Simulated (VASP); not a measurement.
# CrFe3 (Pm-3m) in VASP: single point with PBEsol

Aim: the single point of CrFe3 with PBEsol.

Everything below comes from runs of VASP 6.6.1. Logs are shortened: lines on timing, memory, paths and dates and some standing lists are left out, and cuts for length are marked.

### 1 The cell of the first run

Symmetry: Pm-3m, No. 221, cubic system. The conventional cell has a = 3.635 Å, b = 3.635 Å, c = 3.635 Å, α = 90.00°, β = 90.00°, γ = 90.00°. Cr (site symmetry m-3m) has 12 Fe at 2.57 Å within 3.4 Å. Within 3.4 Å of Fe (site symmetry 4/mmm) lie 4 Cr at 2.57 Å and 8 Fe at 2.57 Å.

### 2 Single point, PBEsol, collinear spin, ferrimagnetic start

Input file INCAR:

```
PREC = Accurate ; ENCUT = 520
EDIFF = 1E-6 ; ISMEAR = -1
SIGMA = 0.1 ; LREAL = F
LASPH = T ; NELM = 150
ALGO = Normal ; ISIF = 2
LWAVE = F ; LCHARG = F
ISPIN = 2 ; MAGMOM = -1.7 1.5 1.5 1.5
LORBIT = 11 ; LMAXMIX = 4
GGA = PS ; NBANDS = 30
```

Input file KPOINTS:

```
Automatic mesh
0
Gamma
  12 12 12
```

Input file POSCAR:

```
CrFe3
1.0
    3.6353106000      0.0000000000      0.0000000000
    0.0000000000      3.6353106000      0.0000000000
    0.0000000000      0.0000000000      3.6353106000
Cr Fe
1 3
Direct
    0.0000000000      0.0000000000      0.0000000000
    0.0000000000      0.5000000000      0.5000000000
    0.5000000000      0.5000000000      0.0000000000
    0.5000000000      0.0000000000      0.5000000000
```

Potentials or basis: VASP PAW PBE potentials, release 64 (Cr_pv, Fe).

Launch:

```sh
cat potpaw_PBE.64/Cr_pv/POTCAR potpaw_PBE.64/Fe/POTCAR > POTCAR
mpirun -np 1 vasp_std > vasp.out
```

OUTCAR:

```text
PREC = Accurate
   ENCUT = 520
   EDIFF = 1E-6
   ISMEAR = -1
   LREAL = F
   LASPH = T
   NELM = 150
   ISIF = 2
   ISPIN = 2
   LORBIT = 11
   GGA = PS

 ion  position               nearest neighbor table
   1  0.000  0.000  0.000-   2 2.57   3 2.57   4 2.57   2 2.57   4 2.57   2 2.57   3 2.57   2 2.57
                             3 2.57   4 2.57   4 2.57   3 2.57
   2  0.000  0.500  0.500-   1 2.57   3 2.57   4 2.57   1 2.57   3 2.57   1 2.57   4 2.57   1 2.57
                             3 2.57   4 2.57   3 2.57   4 2.57
   3  0.500  0.500  0.000-   1 2.57   2 2.57   4 2.57   2 2.57   4 2.57   1 2.57   4 2.57   4 2.57
                             1 2.57   2 2.57   2 2.57   1 2.57
   4  0.500  0.000  0.500-   1 2.57   2 2.57   3 2.57   1 2.57   3 2.57   2 2.57   3 2.57   3 2.57
                             1 2.57   2 2.57   1 2.57   2 2.57

  LATTYP: Found a simple cubic cell.
 ALAT       =     3.6353106000

  Lattice vectors:

 A1 = (   3.6353106000,   0.0000000000,   0.0000000000)
 A2 = (   0.0000000000,   3.6353106000,   0.0000000000)
 A3 = (   0.0000000000,   0.0000000000,   3.6353106000)

Analysis of symmetry for initial positions (statically):
=====================================================================
 Subroutine PRICEL returns:
 Original cell was already a primitive cell.

 Routine SETGRP: Setting up the symmetry group for a
 simple cubic supercell.

 Subroutine GETGRP returns: Found 48 space group operations
 (whereof 48 operations were pure point group operations)
 out of a pool of 48 trial point group operations.

The static configuration has the point symmetry O_h .

Analysis of symmetry for dynamics (positions and initial velocities):
=====================================================================
 Subroutine PRICEL returns:
 Original cell was already a primitive cell.

 Routine SETGRP: Setting up the symmetry group for a
 simple cubic supercell.

 Subroutine GETGRP returns: Found 48 space group operations
 (whereof 48 operations were pure point group operations)
 out of a pool of 48 trial point group operations.

The dynamic configuration has the point symmetry O_h .

Analysis of structural, dynamic, and magnetic symmetry:
=====================================================================
 Subroutine PRICEL returns:
 Original cell was already a primitive cell.

 Routine SETGRP: Setting up the symmetry group for a
 simple cubic supercell.

 Subroutine GETGRP returns: Found 48 space group operations
 (whereof 48 operations were pure point group operations)
 out of a pool of 48 trial point group operations.

The overall configuration has the point symmetry O_h .

 Subroutine INISYM returns: Found 48 space group operations
 (whereof 48 operations are pure point group operations),
 and found     1 'primitive' translations

----------------------------------------------------------------------------------------

                                     Primitive cell

  volume of cell :      48.0424

  direct lattice vectors                    reciprocal lattice vectors
     3.635310600  0.000000000  0.000000000     0.275079659  0.000000000  0.000000000
     0.000000000  3.635310600  0.000000000     0.000000000  0.275079659  0.000000000
     0.000000000  0.000000000  3.635310600     0.000000000  0.000000000  0.275079659

  length of vectors
     3.635310600  3.635310600  3.635310600     0.275079659  0.275079659  0.275079659

  position of ions in fractional coordinates (direct lattice)
     0.000000000  0.000000000  0.000000000
     0.000000000  0.500000000  0.500000000
     0.500000000  0.500000000  0.000000000
     0.500000000  0.000000000  0.500000000

  ion indices of the primitive-cell ions
   primitive index   ion index
                 1           1
                 2           2
                 3           3
                 4           4

----------------------------------------------------------------------------------------

 KPOINTS: Automatic mesh

Automatic generation of k-mesh.
 Grid dimensions read from file:
 generate k-points for:   12   12   12

 Generating k-lattice:

  Cartesian coordinates                     Fractional coordinates (reciprocal lattice)
     0.022923305  0.000000000  0.000000000     0.083333333  0.000000000  0.000000000
     0.000000000  0.022923305  0.000000000     0.000000000  0.083333333  0.000000000
     0.000000000  0.000000000  0.022923305     0.000000000  0.000000000  0.083333333

  Length of vectors
     0.022923305  0.022923305  0.022923305

  Shift w.r.t. Gamma in fractional coordinates (k-lattice)
     0.000000000  0.000000000  0.000000000

 Subroutine IBZKPT returns following result:
 ===========================================

 Found     84 irreducible k-points:

 Following reciprocal coordinates:
            Coordinates               Weight
  0.000000  0.000000  0.000000      1.000000
  0.083333  0.000000  0.000000      6.000000
  0.166667  0.000000  0.000000      6.000000
  0.250000  0.000000  0.000000      6.000000
  0.333333  0.000000  0.000000      6.000000
  0.416667  0.000000  0.000000      6.000000
[... 16 lines left out ...]
  0.333333  0.333333  0.000000     12.000000
  0.416667  0.333333  0.000000     24.000000
 [... further k-points ...]
   k-points           NKPTS =     84   k-points in BZ     NKDIM =     84   number of bands    NBANDS=     30
   number of dos      NEDOS =    301   number of ions     NIONS =      4
   total plane-waves  NPLWV =  21952
   dimension x,y,z NGX =    28 NGY =   28 NGZ =   28
   dimension x,y,z NGXF=    56 NGYF=   56 NGZF=   56
   ions per type =               1   3
   NGX,Y,Z   is equivalent  to a cutoff of  12.80, 12.80, 12.80 a.u.
   NGXF,Y,Z  is equivalent  to a cutoff of  25.61, 25.61, 25.61 a.u.
 SYSTEM =  unknown system
   PREC   = accura    normal or accurate (medium, high low for compatibility)
   ISTART =      0    job   : 0-new  1-cont  2-samecut
   ICHARG =      2    charge: 1-file 2-atom 10-const
   ISPIN  =      2    spin polarized calculation?
   LNONCOLLINEAR =      F non collinear calculations
   LSORBIT =      F    spin-orbit coupling
   LASPH  =      T    aspherical Exc in radial PAW
   ENCUT  =  520.0 eV  38.22 Ry    6.18 a.u.   6.76  6.76  6.76*2*pi/ulx,y,z
   NELM   =    150;   NELMIN=  2; NELMDL= -5     # of ELM steps
   EDIFF  = 0.1E-05   stopping-criterion for ELM
   LREAL  =      F    real-space projection
   EDIFFG = 0.1E-04   stopping-criterion for IOM
   NSW    =      0    number of steps for IOM
   IBRION =     -1    ionic relax: 0-MD 1-quasi-New 2-CG
   NFREE  =      0    steps in history (QN), initial steepest desc. (CG)
   ISIF   =      2    stress and relaxation
   ISYM   =      2    0-nonsym 1-usesym 2-fastsym
   POTIM  = 0.5000    time-step for ionic-motion
   TEBEG  =    0.0;   TEEND  =   0.0 temperature during run
   PSTRESS=    0.0 pullay stress
   NELECT =      36.0000    total number of electrons
   NUPDOWN=      -1.0000    fix difference up-down
   EMIN   =  10.00;   EMAX   =-10.00  energy-range for DOS
   EFERMI =   0.00;   METHOD = LEGACY
   ISMEAR =    -1;   SIGMA  =   0.10  broadening in eV -4-tet -1-fermi 0-gaus
   EFERMI_NEDOS =   21; number of points for ismear=-14 and -15
   IALGO  =     38    algorithm
   IMIX   =      4    mixing-type and parameters
     AMIX     =   0.40;   BMIX     =  1.00
     AMIX_MAG =   1.60;   BMIX_MAG =  1.00
  volume/ion in A,a.u.               =      12.01        81.05
  Fermi-wavevector in a.u.,A,eV,Ry     =   1.486965  2.809957 30.083373  2.211066
  Thomas-Fermi vector in A             =   2.600185
   LORBIT       =     11    0 simple, 1 ext, 2 COOP (PROOUT), +10 PAW based schemes
   GGA     = PS    functional components
   LHFCALC =     F    Hartree Fock is set to
   AEXX    =    0.0000 exact exchange contribution
   IVDW    =     0    specifies the selected vdW correction
   LEPSILON=     F    determine dielectric tensor
   LRPA    =     F    only Hartree local field effects (RPA)
 spin polarized calculation
  energy-cutoff  :      520.00
  volume of cell :       48.04
 maximum number of plane-waves:      1328
 NGX is ok and might be reduce to    28
   NGX = 13   NGY = 13   NGZ = 13

 number of electron      35.9999987 magnetization       3.5611343

 Free energy of the ion-electron system (eV)
  ---------------------------------------------------
  ext. energy  EPLUGINS =         0.00000000
  ---------------------------------------------------
  free energy    TOTEN  =       -36.62821485 eV

  energy without entropy =      -36.48989277  energy(sigma->0) =      -36.55905381

 E-fermi :   6.5386     XC(G=0): -13.1162

 val. band max:        6.5382881748   @ k =   0.3333   0.3333   0.1667
 cond. band min:       6.5438205568   @ k =   0.5000   0.5000   0.1667
 fundamental gap:      0.0055323820
 Fermi energy:         6.5385772054

 spin component 1

 k-point     1 :       0.0000    0.0000    0.0000
  band No.  band energies     occupation
      1     -35.1281      1.00000
      2     -35.1281      1.00000
      3     -35.1281      1.00000
      4      -1.5973      1.00000
      5       1.8224      1.00000
      6       1.9665      1.00000
[... 22 lines left out ...]
     29      16.7901      0.00000
     30      16.7901      0.00000

 k-point     2 :       0.0833    0.0000    0.0000
  band No.  band energies     occupation
      1     -35.1291      1.00000
      2     -35.1282      1.00000
      3     -35.1282      1.00000
      4      -1.5088      1.00000
      5       1.8599      1.00000
      6       1.9928      1.00000
[... 22 lines left out ...]
     29      16.7979      0.00000
     30      16.8013      0.00000

 k-point     3 :       0.1667    0.0000    0.0000
  band No.  band energies     occupation
      1     -35.1319      1.00000
      2     -35.1284      1.00000
      3     -35.1284      1.00000
      4      -1.2466      1.00000
      5       1.9475      1.00000
      6       2.0767      1.00000
[... 682 lines left out ...]
     29      15.4090      0.00000
     30      17.5489      0.00000

 k-point    24 :       0.4167    0.3333    0.0000
  band No.  band energies     occupation
      1     -35.1403      1.00000
      2     -35.1376      1.00000
      3     -35.1298      1.00000
      4       1.4605      1.00000
      5       2.5165      1.00000
      6       3.0320      1.00000
[... 22 lines left out ...]
     29      15.7003      0.00000
     30      17.8536      0.00000

 [... further k-points ...]

 spin component 2

 k-point     1 :       0.0000    0.0000    0.0000
  band No.  band energies     occupation
      1     -37.4059      1.00000
      2     -37.4059      1.00000
      3     -37.4059      1.00000
      4      -1.5937      1.00000
      5       2.3852      1.00000
      6       2.3852      1.00000
[... 22 lines left out ...]
     29      17.1173      0.00000
     30      17.1173      0.00000

 k-point     2 :       0.0833    0.0000    0.0000
  band No.  band energies     occupation
      1     -37.4068      1.00000
      2     -37.4060      1.00000
      3     -37.4060      1.00000
      4      -1.5049      1.00000
      5       2.4168      1.00000
      6       2.4351      1.00000
[... 22 lines left out ...]
     29      17.1216      0.00000
     30      17.2941      0.00000

 k-point     3 :       0.1667    0.0000    0.0000
  band No.  band energies     occupation
      1     -37.4092      1.00000
      2     -37.4062      1.00000
      3     -37.4062      1.00000
      4      -1.2416      1.00000
      5       2.4840      1.00000
      6       2.5773      1.00000
[... 682 lines left out ...]
     29      15.0309      0.00000
     30      17.9982      0.00000

 k-point    24 :       0.4167    0.3333    0.0000
  band No.  band energies     occupation
      1     -37.4164      1.00000
      2     -37.4141      1.00000
      3     -37.4074      1.00000
      4       1.5409      1.00000
      5       2.7438      1.00000
      6       3.4816      1.00000
[... 22 lines left out ...]
     29      15.9726      0.00000
     30      18.0861      0.00000

 [... further k-points ...]
[... 5 lines left out ...]
  --------------------------------------------------------------------------------------
  -------------------------------------------------------------------------------------
  Total       -4.9821212     -4.9821212     -4.9821212      0.0000000     -0.0000000      0.0000000
  in kB     -166.1499823   -166.1499823   -166.1499823      0.0000000     -0.0000000      0.0000000
  external PRESSURE =    -166.1499823 kB  Pullay stress =       0.0000000 kB

 VOLUME and BASIS-vectors are now :
 -----------------------------------------------------------------------------
  energy-cutoff  :      520.00
  volume of cell :       48.04
      direct lattice vectors                 reciprocal lattice vectors
     3.635310600  0.000000000  0.000000000     0.275079659  0.000000000  0.000000000
     0.000000000  3.635310600  0.000000000     0.000000000  0.275079659  0.000000000
     0.000000000  0.000000000  3.635310600     0.000000000  0.000000000  0.275079659

 POSITION                                       TOTAL-FORCE (eV/Angst)
 -----------------------------------------------------------------------------------
      0.00000      0.00000      0.00000         0.000000      0.000000      0.000000
      0.00000      1.81766      1.81766         0.000000      0.000000      0.000000
      1.81766      1.81766      0.00000         0.000000      0.000000      0.000000
      1.81766      0.00000      1.81766         0.000000      0.000000      0.000000
 -----------------------------------------------------------------------------------
    total drift:                                0.000000      0.000000      0.000000

  FREE ENERGIE OF THE ION-ELECTRON SYSTEM (eV)
  ---------------------------------------------------
  free  energy   TOTEN  =       -36.6282148531 eV

  energy  without entropy=      -36.4898927724  energy(sigma->0) =      -36.55905381

 total charge

# of ion       s       p       d       tot
------------------------------------------
    1        0.398   6.337   4.066  10.801
    2        0.488   0.522   6.215   7.226
    3        0.488   0.522   6.215   7.226
    4        0.488   0.522   6.215   7.226
--------------------------------------------------
tot          1.863   7.904  22.710  32.478

 magnetization (x)

# of ion       s       p       d       tot
------------------------------------------
    1       -0.039  -0.076  -2.229  -2.344
    2        0.004  -0.016   2.007   1.995
    3        0.004  -0.016   2.007   1.995
    4        0.004  -0.016   2.007   1.995
--------------------------------------------------
tot         -0.027  -0.124   3.791   3.639
```

Wall time 3.3 min (1 thread of Intel Xeon Platinum 8375C at 2.90GHz (Ice Lake), shared host); peak memory 0.3 GiB.

What came out:

```yaml
Free_energy: -36.6282 eV
Pressure: -16.6 GPa
Net_moment: 3.56 μB per cell
Site_moments: Cr -2.34; Fe +2.00 μB
Valence_electrons_inside_the_program's_atomic_spheres: Cr 10.80; Fe 7.23
```

Caveat: the cell stands under tension; the PAW data sets were made with another functional, which shifts forces and pressure a little.
